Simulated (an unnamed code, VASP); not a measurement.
## Cross-check of ZrSe2 between VASP and the unnamed code

Aim: how closely do two programs agree when they are given the same cell, functional and k mesh? The cell comes out of the VASP series on this material, whose earlier steps may have relaxed, scaled or displaced it; both programs get it as it stands.

Main program and level: unnamed code; plane waves, with VASP 6.6.1 beside it; zone-centre phonons at PBE.

**1. Starting point**

The structure is trigonal, space group P-3m1 (No. 164). The conventional cell has a = 3.798 Å, b = 3.798 Å, c = 6.192 Å, α = 90.00°, β = 90.00°, γ = 120.00°. Zr has 6 Se at 2.70 Å nearest. Se has 3 Zr at 2.70 Å nearest. Farther neighbours and most contacts between anions are not listed.

Coordinates:

```cif
data_structure
_symmetry_space_group_name_H-M 'P 1'
_symmetry_Int_Tables_number 1
_cell_length_a 3.7980
_cell_length_b 3.7980
_cell_length_c 6.1920
_cell_angle_alpha 90.000
_cell_angle_beta 90.000
_cell_angle_gamma 120.000
_cell_volume 77.35
loop_
_atom_site_label
_atom_site_type_symbol
_atom_site_fract_x
_atom_site_fract_y
_atom_site_fract_z
_atom_site_occupancy
Zr1 Zr 0.00000 0.00000 0.00000 1
Se2 Se 0.33333 0.66667 0.25470 1
Se3 Se 0.66667 0.33333 0.74530 1
```

**2. VASP: zone-centre phonons, PBE**

Second derivatives magnify differences that forces hide, and they need a tight electronic threshold.

Lines of VASP's logs that name or quote its potential files are left out.

Contents of INCAR:

```
SYSTEM = ZrSe2
PREC = Accurate
ENCUT = 400
EDIFF = 1E-08
NELM = 100
ISMEAR = 0
SIGMA = 0.02
LREAL = .FALSE.
ALGO = Normal
GGA = PE
NBANDS = 18
LASPH = .TRUE.
LORBIT = 11
LWAVE = .FALSE.
LCHARG = .FALSE.
KPAR = 4
IBRION = 8
LEPSILON = .TRUE.
```

Contents of POSCAR:

```
ZrSe2
1.0
    3.7980000000      0.0000000000      0.0000000000
   -1.8990000000      3.2891640000      0.0000000000
    0.0000000000      0.0000000000      6.1920000000
Zr Se
1 2
Direct
    0.0000000000      0.0000000000      0.0000000000
    0.3333330000      0.6666670000      0.2546983659
    0.6666670000      0.3333330000      0.7453016341
```

Contents of KPOINTS:

```
Automatic mesh
0
Gamma
12 12 6
0 0 0
```

The projector-augmented-wave data sets are Zr_sv and Se (PBE family, release 64).

Launch:

```console
$ mpirun -np 4 vasp_std
```

Numbers of over 12 decimals in the logs are rounded to 6 here.

What it wrote:

```text
[banner, memory and clock lines left out]
running    4 mpi-ranks, on    1 nodes
 distrk:  each k-point on    1 cores,    4 groups
 distr:  one band on    1 cores,    1 groups

 POSCAR found type information on POSCAR ZrSe
 POSCAR found :  2 types and       3 ions
 LDA part: xc-table for (Slater+PW92), standard interpolation
 POSCAR, INCAR and KPOINTS ok, starting setup
 FFT: planning ... GRIDC
 FFT: planning ... GRID_SOFT
 FFT: planning ... GRID
 WAVECAR not read
 entering main loop
       N       E                     dE             d eps       ncg     rms          rms(c)
DAV:   1     0.141924983692E+03    0.14192E+03   -0.10096E+04  3608   0.992E+02
DAV:   2    -0.132049670867E+02   -0.15513E+03   -0.15210E+03  4704   0.252E+02
DAV:   3    -0.210999878046E+02   -0.78950E+01   -0.78621E+01  6054   0.520E+01
DAV:   4    -0.212184790196E+02   -0.11849E+00   -0.11834E+00  4960   0.592E+00
DAV:   5    -0.212213140380E+02   -0.28350E-02   -0.28342E-02  5512   0.687E-01    0.128E+01
DAV:   6    -0.196321540294E+02    0.15892E+01   -0.57374E+00  3998   0.129E+01    0.511E+00
DAV:   7    -0.195775992177E+02    0.54555E-01   -0.44235E-01  4480   0.367E+00    0.260E+00
DAV:   8    -0.195755649902E+02    0.20342E-02   -0.93957E-02  4742   0.181E+00    0.480E-01
DAV:   9    -0.195766299707E+02   -0.10650E-02   -0.10334E-02  4180   0.708E-01    0.245E-01
DAV:  10    -0.195769356026E+02   -0.30563E-03   -0.91183E-04  5412   0.233E-01    0.909E-02
DAV:  11    -0.195769161108E+02    0.19492E-04   -0.32445E-05  4472   0.365E-02    0.258E-02
DAV:  12    -0.195769264064E+02   -0.10296E-04   -0.23726E-05  4030   0.295E-02    0.865E-03
DAV:  13    -0.195769276454E+02   -0.12390E-05   -0.18246E-06  4816   0.779E-03    0.269E-03
DAV:  14    -0.195769276440E+02    0.14784E-08   -0.48649E-07  4068   0.362E-03    0.567E-04
DAV:  15    -0.195769276305E+02    0.13513E-07   -0.34035E-08  4822   0.112E-03    0.418E-04
DAV:  16    -0.195769276620E+02   -0.31581E-07   -0.22083E-09  2414   0.299E-04    0.941E-05
DAV:  17    -0.195769276673E+02   -0.53117E-08   -0.54478E-10  2348   0.147E-04
   1 F= -.19576928E+02 E0= -.19576928E+02  d E =-.130732E-15
 Linear response reoptimize wavefunctions to high precision
DAV:   1    -0.195769276689E+02   -0.15148E-08   -0.10451E-10  2412   0.573E-05
DAV:   2    -0.195769276688E+02    0.32742E-10   -0.26406E-11  2252   0.269E-05
 Linear response G [H, r] |phi>, progress :
  Direction:   1
       N       E                     dE             d eps       ncg     rms
RMM:   1    -0.104385376802E+03   -0.10439E+03    0.68750E+02  7632   0.163E+02
RMM:   2    -0.977720196797E+02    0.66134E+01   -0.34065E+01  6821   0.295E+01
RMM:   3    -0.993983875516E+02   -0.16264E+01   -0.11110E+01  8880   0.102E+01
RMM:   4    -0.997334819042E+02   -0.33509E+00   -0.25867E+00  9034   0.483E+00
RMM:   5    -0.998117946084E+02   -0.78313E-01   -0.55658E-01  9137   0.209E+00
RMM:   6    -0.998242590462E+02   -0.12464E-01   -0.96759E-02  9300   0.924E-01
RMM:   7    -0.998271226700E+02   -0.28636E-02   -0.19901E-02  9475   0.388E-01
RMM:   8    -0.998276002874E+02   -0.47762E-03    0.15143E-03  9566   0.183E-01
RMM:   9    -0.998277232247E+02   -0.12294E-03   -0.16169E-03  9648   0.880E-02
RMM:  10    -0.998277433687E+02   -0.20144E-04    0.23820E-03  9709   0.456E-02
RMM:  11    -0.998277733392E+02   -0.29971E-04   -0.22197E-03  9730   0.242E-02
RMM:  12    -0.998277799178E+02   -0.65786E-05    0.32431E-04  9583   0.134E-02
RMM:  13    -0.998277820993E+02   -0.21815E-05   -0.40995E-04  9431   0.805E-03
RMM:  14    -0.998277786198E+02    0.34795E-05    0.20944E-04  9248   0.527E-03
RMM:  15    -0.998277877434E+02   -0.91236E-05   -0.24928E-04  9104   0.383E-03
RMM:  16    -0.998277872318E+02    0.51156E-06   -0.31223E-05  8823   0.307E-03
RMM:  17    -0.998277883176E+02   -0.10858E-05   -0.16401E-04  8615   0.268E-03
RMM:  18    -0.998277878894E+02    0.42822E-06   -0.46448E-05  8327   0.247E-03
RMM:  19    -0.998277877555E+02    0.13396E-06   -0.96734E-05  8033   0.236E-03
RMM:  20    -0.998277870600E+02    0.69546E-06   -0.55130E-05  7724   0.230E-03
RMM:  21    -0.998277860505E+02    0.10095E-05   -0.11893E-04  7521   0.228E-03
 Linear response G [H, r] |phi>, progress :
  Direction:   2
       N       E                     dE             d eps       ncg     rms
RMM:   1    -0.100362124263E+03   -0.10036E+03    0.74068E+02  7703   0.165E+02
RMM:   2    -0.983333902276E+02    0.20287E+01   -0.35062E+01  6933   0.305E+01
RMM:   3    -0.100079867225E+03   -0.17465E+01   -0.12239E+01  8980   0.109E+01
RMM:   4    -0.100466553999E+03   -0.38669E+00   -0.27924E+00  9228   0.513E+00
RMM:   5    -0.100549782568E+03   -0.83229E-01   -0.61870E-01  9255   0.226E+00
RMM:   6    -0.100564687358E+03   -0.14905E-01   -0.13464E-01  9405   0.103E+00
RMM:   7    -0.100568070674E+03   -0.33833E-02   -0.27321E-02  9548   0.436E-01
RMM:   8    -0.100568675361E+03   -0.60469E-03    0.11208E-02  9700   0.205E-01
[...]
HAMIL_LR internal error: the vector H(1)-e(1) S(1) |phi(0)> is not orthogonal t
 o |phi(0)>         392          11 -1.025535550766713E-004
 HAMIL_LR internal error: the vector H(1)-e(1) S(1) |phi(0)> is not orthogonal t
 o |phi(0)>         382          12 -1.026633033172492E-004
RMM:  10    -0.819187526921E-01   -0.72814E-06   -0.16764E-06 40956   0.101E-03    0.503E-05
[...]
o |phi(0)>         158          12 -1.021682284551122E-004
 HAMIL_LR internal error: the vector H(1)-e(1) S(1) |phi(0)> is not orthogonal t
 o |phi(0)>         271          12 -1.022302621394508E-004
 HAMIL_LR internal error: the vector H(1)-e(1) S(1) |phi(0)> is not orthogonal t
 o |phi(0)>         289          12 -1.012596151461235E-004
 HAMIL_LR internal error: the vector H(1)-e(1) S(1) |phi(0)> is not orthogonal t
 o |phi(0)>         382          12 -1.026631814352169E-004
 HAMIL_LR internal error: the vector H(1)-e(1) S(1) |phi(0)> is not orthogonal t
 o |phi(0)>         392          11 -1.025534304628945E-004
RMM:  14    -0.819189596083E-01   -0.12200E-06   -0.14765E-07 41890   0.122E-04    0.108E-05
 HAMIL_LR internal error: the vector H(1)-e(1) S(1) |phi(0)> is not orthogonal t
 o |phi(0)>         101          11 -1.026689583423605E-004
 HAMIL_LR internal error: the vector H(1)-e(1) S(1) |phi(0)> is not orthogonal t
 o |phi(0)>         158          12 -1.021682492840653E-004
 HAMIL_LR internal error: the vector H(1)-e(1) S(1) |phi(0)> is not orthogonal t
 o |phi(0)>         271          12 -1.022302831604899E-004
 HAMIL_LR internal error: the vector H(1)-e(1) S(1) |phi(0)> is not orthogonal t
 o |phi(0)>         289          12 -1.012596358554575E-004
 HAMIL_LR internal error: the vector H(1)-e(1) S(1) |phi(0)> is not orthogonal t
 o |phi(0)>         382          12 -1.026632026177969E-004
 HAMIL_LR internal error: the vector H(1)-e(1) S(1) |phi(0)> is not orthogonal t
 o |phi(0)>         392          11 -1.025534514061776E-004
RMM:  15    -0.819189261699E-01    0.33438E-07    0.15361E-07 41971   0.889E-05    0.938E-06
 HAMIL_LR internal error: the vector H(1)-e(1) S(1) |phi(0)> is not orthogonal t
 o |phi(0)>         101          11 -1.026689461247760E-004
 HAMIL_LR internal error: the vector H(1)-e(1) S(1) |phi(0)> is not orthogonal t
 o |phi(0)>         158          12 -1.021682370965990E-004
 HAMIL_LR internal error: the vector H(1)-e(1) S(1) |phi(0)> is not orthogonal t
 o |phi(0)>         271          12 -1.022302709047310E-004
 HAMIL_LR internal error: the vector H(1)-e(1) S(1) |phi(0)> is not orthogonal t
 o |phi(0)>         289          12 -1.012596237007084E-004
 HAMIL_LR internal error: the vector H(1)-e(1) S(1) |phi(0)> is not orthogonal t
 o |phi(0)>         382          12 -1.026631902779490E-004
 HAMIL_LR internal error: the vector H(1)-e(1) S(1) |phi(0)> is not orthogonal t
 o |phi(0)>         392          11 -1.025534390997770E-004
RMM:  16    -0.819189537667E-01   -0.27597E-07   -0.75105E-08 42534   0.710E-05    0.320E-06
 HAMIL_LR internal error: the vector H(1)-e(1) S(1) |phi(0)> is not orthogonal t
 o |phi(0)>         101          11 -1.026689382527604E-004
 HAMIL_LR internal error: the vector H(1)-e(1) S(1) |phi(0)> is not orthogonal t
 o |phi(0)>         158          12 -1.021682292454279E-004
 HAMIL_LR internal error: the vector H(1)-e(1) S(1) |phi(0)> is not orthogonal t
 o |phi(0)>         289          12 -1.012596158453513E-004
 HAMIL_LR internal error: the vector H(1)-e(1) S(1) |phi(0)> is not orthogonal t
 o |phi(0)>         271          12 -1.022302630111840E-004
 HAMIL_LR internal error: the vector H(1)-e(1) S(1) |phi(0)> is not orthogonal t
 o |phi(0)>         382          12 -1.026631823278536E-004
 HAMIL_LR internal error: the vector H(1)-e(1) S(1) |phi(0)> is not orthogonal t
 o |phi(0)>         392          11 -1.025534311410838E-004
RMM:  17    -0.819189742516E-01   -0.20485E-07    0.35827E-08 42707   0.614E-05    0.113E-06
 HAMIL_LR internal error: the vector H(1)-e(1) S(1) |phi(0)> is not orthogonal t
 o |phi(0)>         101          11 -1.026689391544783E-004
 HAMIL_LR internal error: the vector H(1)-e(1) S(1) |phi(0)> is not orthogonal t
 o |phi(0)>         158          12 -1.021682301425540E-004
 HAMIL_LR internal error: the vector H(1)-e(1) S(1) |phi(0)> is not orthogonal t
 o |phi(0)>         271          12 -1.022302639084455E-004
 HAMIL_LR internal error: the vector H(1)-e(1) S(1) |phi(0)> is not orthogonal t
 o |phi(0)>         289          12 -1.012596167347630E-004
 HAMIL_LR internal error: the vector H(1)-e(1) S(1) |phi(0)> is not orthogonal t
 o |phi(0)>         382          12 -1.026631832284318E-004
 HAMIL_LR internal error: the vector H(1)-e(1) S(1) |phi(0)> is not orthogonal t
 o |phi(0)>         392          11 -1.025534320431469E-004
RMM:  18    -0.819189722371E-01    0.20145E-08   -0.27280E-08 42301   0.554E-05    0.998E-07
 first order change of Fermi-energy   0.13044E-02
 force on displaced ion       2 direction 1 :  -3.490   0.001   0.000
 Born effective charge ion    2 direction 1 :  -3.836   0.000  -0.000
 Linear response progress:
  Degree of freedom:   4/  4
       N       E                     dE             d eps       ncg     rms          rms(c)
RMM:   1    -0.106721492993E+00   -0.10672E+00   -0.79941E-03  9042   0.129E+00
RMM:   2    -0.991154484302E-01    0.76060E-02   -0.49836E-03  6979   0.351E-01    0.150E-01
RMM:   3    -0.993109081167E-01   -0.19546E-03   -0.66832E-04  7233   0.117E-01    0.103E-01
RMM:   4    -0.994965560680E-01   -0.18565E-03   -0.20829E-04  7855   0.578E-02    0.436E-02
RMM:   5    -0.996309948815E-01   -0.13444E-03   -0.57971E-05  8099   0.323E-02    0.967E-03
RMM:   6    -0.996312990000E-01   -0.30412E-06   -0.21242E-05  8613   0.148E-02    0.407E-03
RMM:   7    -0.996296020384E-01    0.16970E-05   -0.58247E-06  8391   0.754E-03    0.124E-03
RMM:   8    -0.996277550395E-01    0.18470E-05   -0.42129E-06  8798   0.357E-03    0.485E-04
RMM:   9    -0.996299421576E-01   -0.21871E-05   -0.11227E-06  8802   0.190E-03    0.144E-04
RMM:  10    -0.996301073491E-01   -0.16519E-06    0.39476E-06  9015   0.936E-04    0.551E-05
RMM:  11    -0.996301621022E-01   -0.54753E-07   -0.81063E-07  9061   0.521E-04    0.416E-05
RMM:  12    -0.996301110112E-01    0.51091E-07    0.41262E-07  9207   0.274E-04    0.907E-06
RMM:  13    -0.996301016447E-01    0.93665E-08   -0.49415E-07  9066   0.163E-04    0.136E-05
RMM:  14    -0.996301156042E-01   -0.13959E-07    0.31531E-07  8943   0.102E-04    0.338E-06
RMM:  15    -0.996301165840E-01   -0.97984E-09   -0.15461E-07  9134   0.705E-05    0.569E-06
RMM:  16    -0.996301232716E-01   -0.66876E-08    0.16995E-09  8806   0.565E-05    0.124E-06
 first order change of Fermi-energy  -0.61948E+00
 force on displaced ion       2 direction 3 :  -0.000   0.000  -8.132
 Born effective charge ion    2 direction 3 :   0.000   0.000  -0.984
 Born effective charges drift removed
 Linear response finished
```

Hardware: 4 MPI ranks of Intel Xeon 6975P-C (Granite Rapids), shared host.

(Part 1 of 3 ends here.)

[Lines on the potential files, build, host, timing and source positions are cut from VASP's logs without a mark.]

[Logs are printed without paths, hosts, clocks, repeated set-up lines and the standing remarks that a program may print on its own settings, such as how far it seeks lower states.]

[Hosts, paths, dates, database ids (printed as entryN), source tags and the programs' standing remarks are cut or masked in the printed files.]
